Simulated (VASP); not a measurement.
# LuB2Ru3 (P1) in VASP: notebook

Runs on LuB2Ru3. Level: LDA+U. Tasks: single point.

Everything below comes from runs of VASP 6.6.1. Logs are shortened: lines on timing, memory, paths and dates and some standing lists are left out, and cuts for length are marked.

## 1. The cell of the first run

The typed cell holds 6 atoms: a = 5.459 Å, b = 5.459 Å, c = 3.027 Å, α = 90.00°, β = 90.00°, γ = 60.00°.

## 2. Single point, LDA+U

Contents of INCAR:

```
PREC     = Accurate       # precision mode
ENCUT    = 520            # plane-wave cutoff, eV
EDIFF    = 1E-7           # SCF threshold, eV
ISMEAR   = 1              # smearing method
SIGMA    = 0.15           # smearing width, eV
LREAL    = F              # projectors in reciprocal space
LASPH    = T              # aspherical terms in the spheres
NELM     = 150            # most SCF steps
ALGO     = Normal         # electronic algorithm
ISIF     = 2              # what is computed and relaxed
LWAVE    = F              # write WAVECAR
LCHARG   = F              # write CHGCAR
LMAXMIX  = 4              # l up to which the mixer works
LDAU     = T              # DFT+U
LDAUTYPE = 2            
LDAUL    = 2 -1 -1        # shell
LDAUU    = 2 0 0          # U, eV
LDAUJ    = 0 0 0        
LDAUPRINT= 1            
GGA      = CA             # functional
NBANDS   = 46             # bands
```

Contents of KPOINTS:

```
Automatic mesh
0
Gamma
  3 3 5
```

Contents of POSCAR:

```
LuB2Ru3
1.0
    2.7297080000      4.7279910000      0.0000000000
   -2.7297080000      4.7279910000      0.0000000000
    0.0000000000      0.0000000000      3.0273210000
Ru Lu B
3 1 2
Direct
    0.5004130179      0.5019230695      0.4950558596
    0.4999856813     -0.0015837173      0.5047740230
   -0.0015417707      0.4998316363      0.5013729961
    0.0020131838      0.0004800528      0.0008192062
    0.3309672755      0.3324897827     -0.0130118346
    0.6470365718      0.6582396016     -0.0114939909
```

Potentials or basis: VASP PAW PBE potentials, release 64 (Ru_pv, Lu, B).

Started as:

```
$ cat potpaw_PBE.64/Ru_pv/POTCAR potpaw_PBE.64/Lu/POTCAR potpaw_PBE.64/B/POTCAR > POTCAR
$ mpirun -np 1 vasp_std > vasp.out
```

OUTCAR:

```text
PREC = Accurate
   ENCUT = 520
   EDIFF = 1E-7
   ISMEAR = 1
   LREAL = F
   LASPH = T
   NELM = 150
   ISIF = 2
   GGA = CA

 ion  position               nearest neighbor table
   1  0.500  0.502  0.495-   6 2.07   6 2.10   5 2.19   5 2.22   2 2.71   3 2.71   3 2.75   2 2.75
                             4 3.11   4 3.12   4 3.12   4 3.14
   2  0.500  0.998  0.505-   5 2.15   6 2.18   5 2.23   6 2.25   1 2.71   3 2.72   3 2.74   1 2.75
                             4 3.10   4 3.11   4 3.13   4 3.14
   3  0.998  0.500  0.501-   5 2.15   5 2.21   6 2.22   6 2.28   1 2.71   2 2.72   2 2.74   1 2.75
                             4 3.11   4 3.11   4 3.13   4 3.13
   4  0.002  0.000  0.001-   2 3.10   1 3.11   3 3.11   3 3.11   2 3.11   1 3.12   1 3.12   2 3.13
                             3 3.13   3 3.13   1 3.14   2 3.14
   5  0.331  0.332  0.987-   2 2.15   3 2.15   1 2.19   3 2.21   1 2.22   2 2.23
   6  0.647  0.658  0.989-   1 2.07   1 2.10   2 2.18   3 2.22   2 2.25   3 2.28

  LATTYP: Found a hexagonal cell.
 ALAT       =     5.4594143149
 C/A-ratio  =     0.5545138774

  Lattice vectors:

 A1 = (   2.7297080000,  -4.7279910000,   0.0000000000)
 A2 = (   2.7297080000,   4.7279910000,   0.0000000000)
 A3 = (   0.0000000000,   0.0000000000,   3.0273210000)

Analysis of symmetry for initial positions (statically):
=====================================================================
 Subroutine PRICEL returns:
 Original cell was already a primitive cell.

 Routine SETGRP: Setting up the symmetry group for a
 hexagonal supercell.

 Subroutine GETGRP returns: Found  1 space group operations
 (whereof  1 operations were pure point group operations)
 out of a pool of 24 trial point group operations.

The static configuration has the point symmetry C_1 .

Analysis of symmetry for dynamics (positions and initial velocities):
=====================================================================
 Subroutine PRICEL returns:
 Original cell was already a primitive cell.

 Routine SETGRP: Setting up the symmetry group for a
 hexagonal supercell.
[... 148 lines left out ...]
  energy-cutoff  :      520.00
  volume of cell :       78.14
 maximum number of plane-waves:      2117
 NGX is ok and might be reduce to    42
   NGX = 21   NGY = 21   NGZ = 11

atom =   1  type =  1  l = 2

 onsite density matrix

spin component  1
[... 83 lines left out ...]
  o =  0.5064  v = -0.3596 -0.0000  0.9135  0.0018 -0.1901  0.0000  0.0000  0.0000  0.0000  0.0000      0.0000  0.0000  0.0000  0.0000  0.0000  0.0000  0.0000  0.0000  0.0000  0.0000
  o =  0.5064  v =  0.0000  0.0000  0.0000  0.0000  0.0000 -0.3596 -0.0000  0.9135  0.0018 -0.1901      0.0000  0.0000  0.0000  0.0000  0.0000  0.0000  0.0000  0.0000  0.0000  0.0000
  o =  0.5901  v = -0.4806 -0.0062 -0.0067 -0.0031  0.8769  0.0000  0.0000  0.0000  0.0000  0.0000      0.0000  0.0000  0.0000  0.0000  0.0000  0.0000  0.0000  0.0000  0.0000  0.0000
  o =  0.5901  v =  0.0000  0.0000  0.0000  0.0000  0.0000 -0.4806 -0.0062 -0.0067 -0.0031  0.8769      0.0000  0.0000  0.0000  0.0000  0.0000  0.0000  0.0000  0.0000  0.0000  0.0000
  o =  0.6399  v =  0.7984 -0.0335  0.4060 -0.0526  0.4403  0.0000  0.0000  0.0000  0.0000  0.0000      0.0000  0.0000  0.0000  0.0000  0.0000  0.0000  0.0000  0.0000  0.0000  0.0000
  o =  0.6399  v =  0.0000  0.0000  0.0000  0.0000  0.0000  0.7984 -0.0335  0.4060 -0.0526  0.4403      0.0000  0.0000  0.0000  0.0000  0.0000  0.0000  0.0000  0.0000  0.0000  0.0000
  o =  0.6547  v =  0.0000  0.0000  0.0000  0.0000  0.0000  0.0476  0.5343  0.0239  0.8430  0.0330      0.0000  0.0000  0.0000  0.0000  0.0000  0.0000  0.0000  0.0000  0.0000  0.0000
  o =  0.6547  v =  0.0476  0.5343  0.0239  0.8430  0.0330  0.0000  0.0000  0.0000  0.0000  0.0000      0.0000  0.0000  0.0000  0.0000  0.0000  0.0000  0.0000  0.0000  0.0000  0.0000
  o =  0.7080  v =  0.0000  0.0000  0.0000  0.0000  0.0000  0.0019 -0.8446 -0.0010  0.5354 -0.0030      0.0000  0.0000  0.0000  0.0000  0.0000  0.0000  0.0000  0.0000  0.0000  0.0000
  o =  0.7080  v =  0.0019 -0.8446 -0.0010  0.5354 -0.0030  0.0000  0.0000  0.0000  0.0000  0.0000      0.0000  0.0000  0.0000  0.0000  0.0000  0.0000  0.0000  0.0000  0.0000  0.0000

 number of electron      72.9999997 magnetization

 Free energy of the ion-electron system (eV)
  ---------------------------------------------------
  ext. energy  EPLUGINS =         0.00000000
  ---------------------------------------------------
  free energy    TOTEN  =       -47.56413312 eV

  energy without entropy =      -47.57479777  energy(sigma->0) =      -47.56768800

 E-fermi :   8.0722     XC(G=0): -13.2868

 val. band max:        8.0277684371   @ k =   0.0000   0.0000   0.0000
 cond. band min:       8.1283024982   @ k =  -0.3333   0.3333   0.0000
 fundamental gap:      0.1005340611
 Fermi energy:         8.0721851852

 k-point     1 :       0.0000    0.0000    0.0000
  band No.  band energies     occupation
      1     -47.3508      2.00000
      2     -34.5208      2.00000
      3     -33.9997      2.00000
      4     -33.9791      2.00000
      5     -33.8572      2.00000
      6     -33.7194      2.00000
[... 1116 lines left out ...]
     45      13.4980      0.00000
     46      14.1775      0.00000

------------------------ aborting loop because EDIFF is reached ----------------------------------------

  FORCE on cell =-STRESS in cart. coord.  units (eV):
  Direction    XX          YY          ZZ          XY          YZ          ZX
  --------------------------------------------------------------------------------------
  -------------------------------------------------------------------------------------
  Total       -6.1448059     -4.5335232     -5.4034975     -0.1774981      0.1537443      0.0268088
  in kB     -125.9903975    -92.9533655   -110.7909371     -3.6393439      3.1523056      0.5496764
  external PRESSURE =    -109.9115667 kB  Pullay stress =       0.0000000 kB

 VOLUME and BASIS-vectors are now :
 -----------------------------------------------------------------------------
  energy-cutoff  :      520.00
  volume of cell :       78.14
      direct lattice vectors                 reciprocal lattice vectors
     2.729708000  4.727991000  0.000000000     0.183169775  0.105753162  0.000000000
    -2.729708000  4.727991000  0.000000000    -0.183169775  0.105753162  0.000000000
     0.000000000  0.000000000  3.027321000     0.000000000  0.000000000  0.330325063

 POSITION                                       TOTAL-FORCE (eV/Angst)
 -----------------------------------------------------------------------------------
     -0.00412      4.73904      1.49869         0.061580     -1.090942     -0.178072
     -1.36057      7.08443      1.52811        -0.022083      0.197735     -0.311499
      1.36110      7.08390      1.51782        -0.136256      0.050345     -0.228860
      0.00418      0.01179      0.00248        -0.004299      0.016632     -0.002295
     -0.00416      3.13682      2.98793        -0.057999     -0.297861      0.395202
     -0.03058      6.17133      2.99252         0.159056      1.124091      0.325525
 -----------------------------------------------------------------------------------
    total drift:                                0.000182      0.000503     -0.000042

  FREE ENERGIE OF THE ION-ELECTRON SYSTEM (eV)
  ---------------------------------------------------
  free  energy   TOTEN  =       -47.5641331218 eV

  energy  without entropy=      -47.5747977707  energy(sigma->0) =      -47.56768800
```

stdout:

```text
POSCAR found type information on POSCAR RuLuB
 POSCAR found :  3 types and       6 ions
 scaLAPACK will be used
 -----------------------------------------------------------------------------
|                                                                             |
|                                                                             |
|     You enforced a specific xc type in the INCAR file but a different       |
|     I HOPE YOU KNOW WHAT YOU ARE DOING!                                     |
|                                                                             |
 -----------------------------------------------------------------------------

 LDA part: xc-table for (Slater(with rela. corr.)+CA(PZ))
 , standard interpolation
 POSCAR, INCAR and KPOINTS ok, starting setup
 FFT: planning ... GRIDC
 FFT: planning ... GRID_SOFT
 FFT: planning ... GRID
 WAVECAR not read
 entering main loop
```

Wall time 60 s (1 thread of Intel Xeon 6975P-C (Granite Rapids), shared host); peak memory 0.22 GiB.

What came out:

- Free energy: -47.5641 eV
- Pressure: -11.0 GPa
- Largest force: 1.181 eV/Å
- Band gap on the k mesh: zero (an odd number of electrons rules out a gap without spin polarisation)

Forces in eV/Å, atoms in the order of the input:
```
Ru   0.062 -1.091 -0.178
Ru  -0.022  0.198 -0.311
Ru  -0.136  0.050 -0.229
Lu  -0.004  0.017 -0.002
B   -0.058 -0.298  0.395
B    0.159  1.124  0.326
```

Eigenvalues of the final occupation matrices:
| site | spin | trace | eigenvalues |
| --- | --- | --- | --- |
| site 1 d | 1 | 3.13 | 0.51 0.59 0.65 0.67 0.70 |
| site 1 d | 2 | 3.13 | 0.51 0.59 0.65 0.67 0.70 |
| site 2 d | 1 | 3.10 | 0.51 0.59 0.64 0.66 0.71 |
| site 2 d | 2 | 3.10 | 0.51 0.59 0.64 0.66 0.71 |
| site 3 d | 1 | 3.10 | 0.51 0.59 0.64 0.65 0.71 |
| site 3 d | 2 | 3.10 | 0.51 0.59 0.64 0.65 0.71 |

Caveat: the k points lie up to 0.44 Å⁻¹ apart, too coarse for converged energies and pressures of a metal; the PAW data sets were made with another functional, which shifts forces and pressure a little; spin-orbit coupling is left out, which moves the levels of the heavy elements; U without spin polarisation on a metal has little footing; the U is typed as a test and isn't derived for this compound.

## 3. Single point, LDA+U

Contents of INCAR:

```
ALGO = Fast
EDIFF = 1E-6
ENCUT = 520
GGA = CA
ISIF = 2
ISMEAR = 1
LASPH = T
LCHARG = F
LDAU = T
LDAUJ = 0 0 0
LDAUL = 2 -1 -1
LDAUPRINT = 1
LDAUTYPE = 2
LDAUU = 2 0 0
LMAXMIX = 4
LREAL = F
LWAVE = F
NBANDS = 46
NELM = 150
PREC = Accurate
SIGMA = 0.15
```

Contents of KPOINTS:

```
k-points
0
Gamma
  3 3 5
```

Contents of POSCAR:

```
LuB2Ru3
1.0
    2.7297080000      4.7279910000      0.0000000000
   -2.7297080000      4.7279910000      0.0000000000
    0.0000000000      0.0000000000      3.0273210000
Ru Lu B
3 1 2
Direct
    0.5003442970      0.5032559637      0.4898684348
    0.5000532543     -0.0030474436      0.5090867470
   -0.0031607637      0.4998010915      0.5024079045
    0.0040207384      0.0009651002      0.0016357697
    0.3269943733      0.3307936808     -0.0206545655
    0.6336611154      0.6535976801     -0.0185652595
```

Potentials or basis: VASP PAW PBE potentials, release 64 (Ru_pv, Lu, B).

Started as:

```
$ cat potpaw_PBE.64/Ru_pv/POTCAR potpaw_PBE.64/Lu/POTCAR potpaw_PBE.64/B/POTCAR > POTCAR
$ mpirun -np 1 vasp_std > vasp.out
```

It took 2 min on 1 thread of Intel Xeon 6975P-C (Granite Rapids), shared host; peak memory 0.23 GiB.

The run converged. Its results:

| Item | Value |
| --- | --- |
| Free energy | -47.4065 eV |
| Pressure | -10.2 GPa |
| Largest force | 2.073 eV/Å |
| Band gap on the k mesh | zero (an odd number of electrons rules out a gap without spin polarisation) |

Forces in eV/Å, atoms in the order of the input:
```
Ru   0.137 -2.048 -0.294
Ru  -0.031  0.375 -0.498
Ru  -0.211  0.121 -0.347
Lu  -0.015  0.037 -0.011
B   -0.076 -0.394  0.631
B    0.196  1.909  0.519
```

Stress tensor (GPa, compression positive):
```
-12.83  -0.61   0.12
 -0.61  -7.81   0.80
  0.12   0.80  -9.99
```

Levels at points of the mesh, in eV from the Fermi level:
| k point | band 35 | band 36 | band 37 | band 38 | band 39 | band 40 |
| --- | --- | --- | --- | --- | --- | --- |
| (0.00, 0.00, 0.00) | -0.27 | -0.15 | 0.14 | 0.35 | 1.12 | 2.11 |

Eigenvalues of the final occupation matrices:
| site | spin | trace | eigenvalues |
| --- | --- | --- | --- |
| site 1 d | 1 | 3.15 | 0.51 0.59 0.66 0.68 0.70 |
| site 1 d | 2 | 3.15 | 0.51 0.59 0.66 0.68 0.70 |
| site 2 d | 1 | 3.10 | 0.51 0.59 0.64 0.66 0.71 |
| site 2 d | 2 | 3.10 | 0.51 0.59 0.64 0.66 0.71 |
| site 3 d | 1 | 3.10 | 0.51 0.59 0.64 0.65 0.71 |
| site 3 d | 2 | 3.10 | 0.51 0.59 0.64 0.65 0.71 |

Caveat: the k points lie up to 0.44 Å⁻¹ apart, too coarse for converged energies and pressures of a metal; the PAW data sets were made with another functional, which shifts forces and pressure a little; spin-orbit coupling is left out, which moves the levels of the heavy elements; U without spin polarisation on a metal has little footing; the U is typed as a test and isn't derived for this compound.

The gap in the log of VASP goes by the Fermi energy; the results here count the filled bands.